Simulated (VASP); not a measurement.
# YSi2 (P6/mmm) in VASP: notebook, part 2 of 2

VASP 6.6.1. The steps go on from the part before.

### Step 3. Electric field gradients, PBEsol (zz strain of -2 %)

Input file INCAR:

```
PREC = Accurate ; ENCUT = 520
EDIFF = 1E-8 ; ISMEAR = -1
SIGMA = 0.05 ; LREAL = False
LASPH = True ; NELM = 60
ALGO = Normal ; ISIF = 2
LWAVE = False ; LCHARG = False
GGA = PS ; LEFG = True
NBANDS = 16
```

Input file KPOINTS:

```
regular mesh
0
Gamma
  12 12 10
```

Input file POSCAR:

```
YSi2
1.0
    3.8300011707      0.0000000000      0.0000000000
   -1.9150005853      3.3168783103      0.0000000000
    0.0000000000      0.0000000000      4.0572000000
Y Si
1 2
Direct
    0.0000000000      0.0000000000      0.0000000000
    0.3333333333      0.6666666667      0.5000000000
    0.6666666667      0.3333333333      0.5000000000
```

Potentials or basis: VASP PAW PBE potentials, release 64 (Y_sv, Si).

Run with:

```
cat potpaw_PBE.64/Y_sv/POTCAR potpaw_PBE.64/Si/POTCAR > POTCAR
mpirun -np 1 vasp_std > vasp.out
```

OUTCAR:

```text
PREC = Accurate
   ENCUT = 520
   EDIFF = 1E-8
   ISMEAR = -1
   LREAL = False
   LASPH = True
   NELM = 60
   ISIF = 2
   GGA = PS

 ion  position               nearest neighbor table
   1  0.000  0.000  0.000-   2 3.00   3 3.00   2 3.00   3 3.00   2 3.00   2 3.00   3 3.00   3 3.00
                             3 3.00   3 3.00   2 3.00   2 3.00
   2  0.333  0.667  0.500-   3 2.21   3 2.21   3 2.21   1 3.00   1 3.00   1 3.00   1 3.00   1 3.00
                             1 3.00
   3  0.667  0.333  0.500-   2 2.21   2 2.21   2 2.21   1 3.00   1 3.00   1 3.00   1 3.00   1 3.00
                             1 3.00

  LATTYP: Found a hexagonal cell.
 ALAT       =     3.8300011707
 C/A-ratio  =     1.0593208250
[... 682 lines left out ...]
 ion       V_xx      V_yy      V_zz      V_xy      V_xz      V_yz
---------------------------------------------------------------------
   1       2.240     2.240    -4.480    -0.000     0.000     0.000
   2       2.099     2.099    -4.197    -0.000    -0.000    -0.000
   3       2.099     2.099    -4.197    -0.000    -0.000    -0.000
---------------------------------------------------------------------

 Electric field gradients after diagonalization (V/A^2)
 (convention: |V_zz| > |V_xx| > |V_yy|)
----------------------------------------------------------------------
 ion       V_xx      V_yy      V_zz     asymmetry (V_yy - V_xx)/ V_zz
----------------------------------------------------------------------
   1       2.240     2.240    -4.480       0.000
   2       2.099     2.099    -4.197       0.000
   3       2.099     2.099    -4.197       0.000
----------------------------------------------------------------------

           NMR quadrupolar parameters

 Cq : quadrupolar parameter    Cq=e*Q*V_zz/h
 eta: asymmetry parameters     (V_yy - V_xx)/ V_zz
 Q  : nuclear electric quadrupole moment in mb (millibarn)
----------------------------------------------------------------------
 ion       Cq(MHz)       eta       Q (mb)
----------------------------------------------------------------------
   1      -0.011       0.000       1.000
   2      -0.010       0.000       1.000
   3      -0.010       0.000       1.000
----------------------------------------------------------------------
```

OSZICAR:

```text
N       E                     dE             d eps       ncg     rms          rms(c)
DAV:   1     0.467828095436E+02    0.46783E+02   -0.89376E+03  3648   0.108E+03
DAV:   2    -0.185407345609E+02   -0.65324E+02   -0.63454E+02  4848   0.205E+02
DAV:   3    -0.208628342222E+02   -0.23221E+01   -0.23015E+01  5448   0.291E+01
DAV:   4    -0.209172875850E+02   -0.54453E-01   -0.54442E-01  4752   0.427E+00
DAV:   5    -0.209184975173E+02   -0.12099E-02   -0.12099E-02  5472   0.494E-01    0.289E+01
DAV:   6    -0.199833952409E+02    0.93510E+00   -0.20198E+00  4520   0.686E+00    0.202E+01
DAV:   7    -0.199236206741E+02    0.59775E-01   -0.10518E+00  5344   0.511E+00    0.482E+00
DAV:   8    -0.198926727285E+02    0.30948E-01   -0.38160E-01  4248   0.314E+00    0.469E-01
DAV:   9    -0.198887129792E+02    0.39597E-02   -0.44800E-02  4184   0.107E+00    0.292E-01
DAV:  10    -0.198879335710E+02    0.77941E-03   -0.31933E-03  4568   0.338E-01    0.233E-01
DAV:  11    -0.198879555962E+02   -0.22025E-04   -0.24390E-04  4528   0.112E-01    0.970E-02
DAV:  12    -0.198879453126E+02    0.10284E-04   -0.42042E-05  4880   0.417E-02    0.287E-02
DAV:  13    -0.198879462875E+02   -0.97483E-06   -0.39107E-06  4112   0.144E-02    0.624E-03
DAV:  14    -0.198879462079E+02    0.79602E-07   -0.10110E-06  4872   0.565E-03    0.780E-03
DAV:  15    -0.198879460376E+02    0.17028E-06   -0.10621E-07  4280   0.240E-03    0.249E-03
DAV:  16    -0.198879459897E+02    0.47928E-07   -0.13215E-08  3784   0.793E-04    0.429E-04
DAV:  17    -0.198879459907E+02   -0.10693E-08   -0.14224E-09  2376   0.211E-04
   1 F= -.19887946E+02 E0= -.19880631E+02  d E =-.146300E-01
```

stdout:

```text
POSCAR found type information on POSCAR Y Si
 POSCAR found :  2 types and       3 ions
 scaLAPACK will be used
 -----------------------------------------------------------------------------
|                                                                             |
|                                                                             |
|     You enforced a specific xc type in the INCAR file but a different       |
|     I HOPE YOU KNOW WHAT YOU ARE DOING!                                     |
|                                                                             |
 -----------------------------------------------------------------------------

 LDA part: xc-table for (Slater+PW92), standard interpolation
 POSCAR, INCAR and KPOINTS ok, starting setup
 FFT: planning ... GRIDC
 FFT: planning ... GRID_SOFT
 FFT: planning ... GRID
 WAVECAR not read
 entering main loop
ion   1

ion   2

ion   3
```

It took 90 s on 1 thread of Intel Xeon 6975P-C (Granite Rapids), shared host; peak memory 0.25 GiB.

Results:

* Free energy: -19.8879 eV
* Pressure: 11.5 GPa
* Band gap on the k mesh: zero (an odd number of electrons rules out a gap without spin polarisation)
* Largest electric field gradient by atom: Y -4.5; Si -4.2 V/Å²

Levels at points of the mesh, in eV from the Fermi level:
| k point | band 5 | band 6 | band 7 | band 8 | band 9 | band 10 | band 11 | band 12 | band 13 | band 14 |
| --- | --- | --- | --- | --- | --- | --- | --- | --- | --- | --- |
| (0.00, 0.00, 0.00) | -13.00 | -3.45 | -3.45 | -3.01 | -2.05 | 0.07 | 1.19 | 1.19 | 2.59 | 2.59 |
| (0.50, 0.00, 0.00) | -10.17 | -9.27 | -4.16 | -3.30 | -2.79 | 0.47 | 1.28 | 2.42 | 2.89 | 3.71 |
| (0.00, 0.00, 0.50) | -11.92 | -6.61 | -2.65 | -2.65 | -1.05 | -1.05 | 0.58 | 0.58 | 1.21 | 2.46 |
| (0.50, 0.00, 0.50) | -10.56 | -8.24 | -4.86 | -3.67 | -3.33 | -0.28 | 2.94 | 4.24 | 4.41 | 4.46 |

Electric field gradients, principal values (V/Å²):
| atom | least | middle | greatest (by size) |
| --- | --- | --- | --- |
| 1 Y | 2.240 | 2.240 | -4.480 |
| 2 Si | 2.099 | 2.099 | -4.197 |
| 3 Si | 2.099 | 2.099 | -4.197 |

Caveat: the cell differs from its parent crystal (zz strain of -2 %); the cell stands under pressure; without QUAD_EFG the Cq values of the log hold for a quadrupole moment of 1 mb, not for the nuclei; the PAW data sets were made with another functional, which shifts forces and pressure a little.

### Step 4. Electric field gradients, PBEsol (18.23 Å³/atom)

This run uses another cell than the first one, of 18.23 Å³/atom.

Input file INCAR:

```
SYSTEM = YSi2
ALGO = Normal
EDIFF = 1E-8
ENCUT = 520
GGA = PS
ISIF = 2
ISMEAR = -1
LASPH = .True.
LCHARG = .False.
LEFG = .True.
LREAL = .False.
LWAVE = .False.
NBANDS = 16
NELM = 100
PREC = Accurate
SIGMA = 0.05
```

Input file KPOINTS:

```
k-points
0
Gamma
  12 12 10
  0 0 0
```

Input file POSCAR:

```
YSi2
1.0
    3.8804017027      0.0000000000      0.0000000000
   -1.9402008513      3.3605264514      0.0000000000
    0.0000000000      0.0000000000      4.1944799318
Y Si
1 2
Direct
    0.0000000000      0.0000000000      0.0000000000
    0.3333333333      0.6666666667      0.5000000000
    0.6666666667      0.3333333333      0.5000000000
```

Potentials or basis: VASP PAW PBE potentials, release 64 (Y_sv, Si).

Run with:

```
cat potpaw_PBE.64/Y_sv/POTCAR potpaw_PBE.64/Si/POTCAR > POTCAR
mpirun -np 1 vasp_std > vasp.out
```

OUTCAR:

```text
SYSTEM = YSi2
   EDIFF = 1E-8
   ENCUT = 520
   GGA = PS
   ISIF = 2
   ISMEAR = -1
   LASPH = .True.
   LREAL = .False.
   NELM = 100
   PREC = Accurate

 ion  position               nearest neighbor table
   1  0.000  0.000  0.000-   2 3.07   3 3.07   2 3.07   3 3.07   2 3.07   2 3.07   3 3.07   3 3.07
                             3 3.07   3 3.07   2 3.07   2 3.07
   2  0.333  0.667  0.500-   3 2.24   3 2.24   3 2.24   1 3.07   1 3.07   1 3.07   1 3.07   1 3.07
                             1 3.07
   3  0.667  0.333  0.500-   2 2.24   2 2.24   2 2.24   1 3.07   1 3.07   1 3.07   1 3.07   1 3.07
[... 685 lines left out ...]

 Electric field gradients (V/A^2)
---------------------------------------------------------------------
 ion       V_xx      V_yy      V_zz      V_xy      V_xz      V_yz
---------------------------------------------------------------------
   1       2.546     2.546    -5.092     0.000     0.000     0.000
   2       2.472     2.472    -4.944    -0.000     0.000    -0.000
   3       2.472     2.472    -4.944    -0.000     0.000    -0.000
---------------------------------------------------------------------

 Electric field gradients after diagonalization (V/A^2)
 (convention: |V_zz| > |V_xx| > |V_yy|)
----------------------------------------------------------------------
 ion       V_xx      V_yy      V_zz     asymmetry (V_yy - V_xx)/ V_zz
----------------------------------------------------------------------
   1       2.546     2.546    -5.092       0.000
   2       2.472     2.472    -4.944       0.000
   3       2.472     2.472    -4.944       0.000
----------------------------------------------------------------------

           NMR quadrupolar parameters

 Cq : quadrupolar parameter    Cq=e*Q*V_zz/h
 eta: asymmetry parameters     (V_yy - V_xx)/ V_zz
 Q  : nuclear electric quadrupole moment in mb (millibarn)
----------------------------------------------------------------------
 ion       Cq(MHz)       eta       Q (mb)
----------------------------------------------------------------------
   1      -0.012       0.000       1.000
   2      -0.012       0.000       1.000
   3      -0.012       0.000       1.000
----------------------------------------------------------------------
```

OSZICAR:

```text
N       E                     dE             d eps       ncg     rms          rms(c)
DAV:   1     0.473134771792E+02    0.47313E+02   -0.87878E+03  3648   0.107E+03
DAV:   2    -0.185511031175E+02   -0.65865E+02   -0.64031E+02  4760   0.206E+02
DAV:   3    -0.210104443053E+02   -0.24593E+01   -0.24449E+01  5776   0.291E+01
DAV:   4    -0.210495557557E+02   -0.39111E-01   -0.39097E-01  4624   0.374E+00
DAV:   5    -0.210502910477E+02   -0.73529E-03   -0.73527E-03  5688   0.426E-01    0.255E+01
DAV:   6    -0.200691622333E+02    0.98113E+00   -0.22660E+00  4568   0.680E+00    0.184E+01
DAV:   7    -0.200017547725E+02    0.67407E-01   -0.97493E-01  5296   0.473E+00    0.529E+00
DAV:   8    -0.199782568808E+02    0.23498E-01   -0.33870E-01  4288   0.280E+00    0.431E-01
DAV:   9    -0.199741399408E+02    0.41169E-02   -0.46818E-02  4248   0.101E+00    0.298E-01
DAV:  10    -0.199732960369E+02    0.84390E-03   -0.35492E-03  4416   0.336E-01    0.231E-01
DAV:  11    -0.199733141296E+02   -0.18093E-04   -0.28883E-04  4896   0.119E-01    0.919E-02
DAV:  12    -0.199733071971E+02    0.69325E-05   -0.37942E-05  4552   0.449E-02    0.419E-02
DAV:  13    -0.199733084260E+02   -0.12289E-05   -0.38074E-06  4136   0.149E-02    0.807E-03
DAV:  14    -0.199733083139E+02    0.11202E-06   -0.15102E-06  4720   0.676E-03    0.592E-03
DAV:  15    -0.199733081861E+02    0.12781E-06   -0.92780E-08  4168   0.209E-03    0.241E-03
DAV:  16    -0.199733081345E+02    0.51575E-07   -0.95835E-09  3272   0.754E-04    0.780E-04
DAV:  17    -0.199733081180E+02    0.16588E-07   -0.24969E-09  2224   0.343E-04    0.521E-05
DAV:  18    -0.199733081183E+02   -0.34652E-09   -0.67318E-10  2096   0.133E-04
   1 F= -.19973308E+02 E0= -.19966199E+02  d E =-.142189E-01
```

Wall time 98 s (1 thread of Intel Xeon Platinum 8259CL at 2.50GHz (Skylake/Cascade Lake), shared host); peak memory 0.26 GiB.

What came out:

| Quantity | Value |
| --- | --- |
| Free energy | -19.9733 eV |
| Pressure | 4.3 GPa |
| Band gap on the k mesh | zero (an odd number of electrons rules out a gap without spin polarisation) |
| Largest electric field gradient by atom | Y -5.1; Si -4.9 V/Å² |

Electric field gradients, principal values (V/Å²):
| atom | least | middle | greatest (by size) |
| --- | --- | --- | --- |
| 1 Y | 2.546 | 2.546 | -5.092 |
| 2 Si | 2.472 | 2.472 | -4.944 |
| 3 Si | 2.472 | 2.472 | -4.944 |

Caveat: the cell stands under pressure; without QUAD_EFG the Cq values of the log hold for a quadrupole moment of 1 mb, not for the nuclei; the PAW data sets were made with another functional, which shifts forces and pressure a little.

### Step 5. Single point, PBEsol

This run uses another cell than the first one, of 17.53 Å³/atom.

Input file POSCAR:

```
YSi2
1.0
    3.8300011707      0.0000000000      0.0000000000
   -1.9150005853      3.3168783103      0.0000000000
    0.0000000000      0.0000000000      4.1400000000
Y Si
1 2
Direct
    0.0000000000      0.0000000000      0.0000000000
    0.3333333333      0.6666666667      0.5000000000
    0.6666666667      0.3333333333      0.5000000000
```

Input file INCAR.step1:

```
SYSTEM = YSi2
PREC = Accurate ; ENCUT = 520
EDIFF = 1E-6 ; ISMEAR = -1
SIGMA = 0.05 ; LREAL = .False.
LASPH = .True. ; NELM = 80
ALGO = Normal ; ISIF = 2
LWAVE = .False. ; LCHARG = .True.
LMAXMIX = 4 ; GGA = PS
NBANDS = 16
```

Input file KPOINTS.step1:

```
Automatic mesh
0
Gamma
  12 12 10
  0 0 0
```

Input file INCAR.step2:

```
SYSTEM = YSi2
PREC = Accurate ; ENCUT = 520
EDIFF = 1E-6 ; ISMEAR = -5
SIGMA = 0.05 ; LREAL = .False.
LASPH = .True. ; NELM = 80
ALGO = Normal ; ISIF = 2
LWAVE = .False. ; LCHARG = .False.
LMAXMIX = 4 ; GGA = PS
LORBIT = 11 ; NBANDS = 16
NEDOS = 2001 ; ICHARG = 11
```

Input file KPOINTS.step2:

```
Automatic mesh
0
Gamma
  18 18 15
  0 0 0
```

Run with:

```
cat potpaw_PBE.64/Y_sv/POTCAR potpaw_PBE.64/Si/POTCAR > POTCAR
cp INCAR.step1 INCAR
cp KPOINTS.step1 KPOINTS
mpirun -np 1 vasp_std > vasp.out
cp INCAR.step2 INCAR
cp KPOINTS.step2 KPOINTS
mpirun -np 1 vasp_std > vasp.out
```

Wall time 2.6 min (1 thread of Intel Xeon Platinum 8259CL at 2.50GHz (Skylake/Cascade Lake), shared host); peak memory 0.38 GiB.

Results (log left out):

```yaml
Valence_electrons_inside_the_program's_atomic_spheres: Y 9.73; Si 1.76
```

Levels at points of the mesh, in eV from the Fermi level:
| k point | band 7 | band 8 | band 9 | band 10 | band 11 | band 12 |
| --- | --- | --- | --- | --- | --- | --- |
| (0.00, 0.00, 0.00) | -3.38 | -3.20 | -2.09 | 0.14 | 1.18 | 1.18 |
| (0.50, 0.00, 0.00) | -4.16 | -3.39 | -2.73 | 0.32 | 1.21 | 2.16 |

Caveat: the PAW data sets were made with another functional, which shifts forces and pressure a little; tetrahedron occupations give inexact forces and stress in metals.

### Step 6. Overview

```tsv
task	cell	k mesh for the DOS	occupations for the DOS	gap on the mesh (eV)	pressure (GPa)
electric field gradients	a = 3.778, b = 3.778, c = 4.084 Å, angles 90.0, 90.0, 120.0°, 3 atoms	-	-	none	15.6
electric field gradients	a = 3.830, b = 3.830, c = 4.057 Å, angles 90.0, 90.0, 120.0°, 3 atoms	-	-	none	11.5
electric field gradients	a = 3.880, b = 3.880, c = 4.194 Å, angles 90.0, 90.0, 120.0°, 3 atoms	-	-	none	4.3
single point	a = 3.830, b = 3.830, c = 4.140 Å, angles 90.0, 90.0, 120.0°, 3 atoms	18 × 18 × 15	tetrahedron	-	-
```

Alike in all rows: level PBEsol; potentials or basis VASP PAW PBE potentials, release 64 (Y_sv, Si); no spin polarisation; k mesh 12 × 12 × 10; cutoff (eV) 520; smearing fermi-dirac 0.05 eV.

Caveats: the PAW data sets were made with another functional, which shifts forces and pressure a little; the cell stands under pressure (at least some runs); tetrahedron occupations give inexact forces and stress in metals (at least some runs).

Total energies depend on the potentials used, so only differences within one code and one set of settings carry meaning.
